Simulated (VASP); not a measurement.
A calculation with VASP 6.6.1 of LiTi3S6 (ASE script, structure typed inline):

run.py

```python
from ase import Atoms
from ase.calculators.vasp import Vasp
from ase.dft.bandgap import bandgap

atoms = Atoms(
    ['Ti', 'Ti', 'Ti', 'S', 'S', 'S', 'S', 'S', 'S', 'Li'],
    cell=[[3.4388488507, 0.0, 0.0], [-1.7194244253, 2.9781304645, 0.0], [0.0, 0.0, 21.3360136403]],
    scaled_positions=[[0.3333333333, 0.6666666667, 0.00028794], [0.3333333333, 0.6666666667, 0.3532469], [0.3333333333, 0.6666666667, 0.64653359], [0.0, 0.0, 0.57610454], [0.6666666667, 0.3333333333, 0.42368268], [0.0, 0.0, 0.93475897], [0.6666666667, 0.3333333333, 0.06580938], [0.6666666667, 0.3333333333, 0.71033962], [0.0, 0.0, 0.28944442], [0.3333333333, 0.6666666667, 0.49979197]],
    pbc=True,
)
calc = Vasp(
    directory='calc',
    xc='lda',
    pp='LDA',
    setups='minimal',
    prec='Accurate',
    encut=500,
    ediff=1e-06,
    ismear=0,
    sigma=0.02,
    lreal=False,
    lasph=True,
    nelm=80,
    algo='Normal',
    isif=2,
    lwave=False,
    lcharg=False,
    kpts=[9, 9, 2],
    gamma=True,
    nbands=36,
)
atoms.calc = calc

print('energy (eV):', atoms.get_potential_energy())
print('free energy (eV):', atoms.get_potential_energy(force_consistent=True))
print('forces (eV/A):')
print(atoms.get_forces())
print('stress (eV/A^3, Voigt):', atoms.get_stress())
print('Fermi level (eV):', calc.get_fermi_level())
gap, top, bottom = bandgap(calc)
print('band gap (eV):', gap, 'from (spin, k, band)', top, 'to', bottom)
```

Potentials or basis: VASP PAW LDA potentials, release 64 (Ti, S, Li).

The run is started by

```bash
$ python run.py
```

The cell comes from a database or a generator and needn't be the stable form of this composition.

**Question.** Write the same calculation in another form: native input, structure from a POSCAR.

**Answer.** As run:

Contents of INCAR:

```
  ALGO = Normal
  EDIFF = 1E-7
  ENCUT = 500
  GGA = CA
  ISIF = 2
  ISMEAR = 0
  LASPH = True
  LCHARG = True
  LELF = True
  LREAL = False
  LVHAR = True
  LWAVE = False
  NBANDS = 36
  NELM = 60
  PREC = Accurate
  SIGMA = 0.02
```

Contents of KPOINTS:

```
k-points
0
Gamma
  9 9 2
```

The input POSCAR:

```
LiTi3S6
1.0
    3.4388488507      0.0000000000      0.0000000000
   -1.7194244253      2.9781304645      0.0000000000
    0.0000000000      0.0000000000     21.3360136403
Ti S Li
3 6 1
Cartesian
   -0.0000000001      1.9854203098      0.0061434918
   -0.0000000001      1.9854203098      7.5368806768
   -0.0000000001      1.9854203098     13.7944494952
    0.0000000000      0.0000000000     12.2917743237
    1.7194244255      0.9927101547      9.0396994396
    0.0000000000      0.0000000000     19.9440301343
    1.7194244255      0.9927101547      1.4041098293
    1.7194244255      0.9927101547     15.1558158216
    0.0000000000      0.0000000000      6.1755900932
   -0.0000000001      1.9854203098     10.6635682892
```

Potentials or basis: VASP PAW LDA potentials, release 64 (Ti, S, Li).

Command:

```console
$ cat potpaw_LDA.64/Ti/POTCAR potpaw_LDA.64/S/POTCAR potpaw_LDA.64/Li/POTCAR > POTCAR
$ mpirun -np 1 vasp_std > vasp.out
```

Both were run:

|  | ASE script, structure typed inline | native input, structure from a POSCAR |
| --- | --- | --- |
| Pressure | -4.8 GPa | -4.8 GPa |
| Largest force | 0.382 eV/Å | 0.382 eV/Å |
| Band gap on the k mesh | none (metal or under the smearing width) | none (metal or under the smearing width) |

Keys that steer only the numerical path or the files written may differ.

Of two timed runs behind this (LDA single point; inputs of 10 atoms), the shorter took 7.7 min of wall time and the longer 9.4 min, on one MPI rank of Intel Xeon Platinum 8488C (Sapphire Rapids). The hosts were shared with other jobs, which can slow a run.
